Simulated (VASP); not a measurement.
A run of VASP 6.6.1:

Contents of INCAR:

```
ALGO = Fast
DIPOL = 0.5 0.5 0.489
EDIFF = 1E-7
ENCUT = 520
GGA = PS
IDIPOL = 3
ISIF = 2
ISMEAR = 0
LASPH = True
LCHARG = True
LDIPOL = True
LELF = True
LREAL = False
LVACPOTAV = True
LVHAR = True
LWAVE = False
NBANDS = 30
NELM = 100
PREC = Accurate
SIGMA = 0.1
```

Contents of KPOINTS:

```
k-points
0
Gamma
  9 9 1
```

POSCAR

```
Tl3C
1.0
    3.3348130646      0.0000000000      0.0000000000
   -1.1116043549      3.1440919093      0.0000000000
    0.0000000000      0.0000000000     24.4457269306
Tl C
3 1
Direct
    0.5000000000      0.5000000000      0.3477090301
    0.0000000000      0.0000000000      0.4590930553
    0.5000000000      0.5000000000      0.5704770805
    1.0000000000      1.0000000000      0.5798202541
```

Potentials or basis: VASP PAW PBE potentials, release 64 (Tl_d, C).

Launch:

```console
$ cat potpaw_PBE.64/Tl_d/POTCAR potpaw_PBE.64/C/POTCAR > POTCAR
$ mpirun -np 1 vasp_std > vasp.out
```

Hardware: 1 thread of Intel(R) Xeon(R) Platinum 8175M CPU @ 2.50GHz (Skylake/Cascade Lake), on a shared host.

Question: How long does it take, and how much memory?

Answer: Wall time 12 min on 1 thread of Intel(R) Xeon(R) Platinum 8175M CPU @ 2.50GHz (Skylake/Cascade Lake), with other jobs on the host, peak memory 0.47 GiB. Counts: scf iterations 33, k points 25.
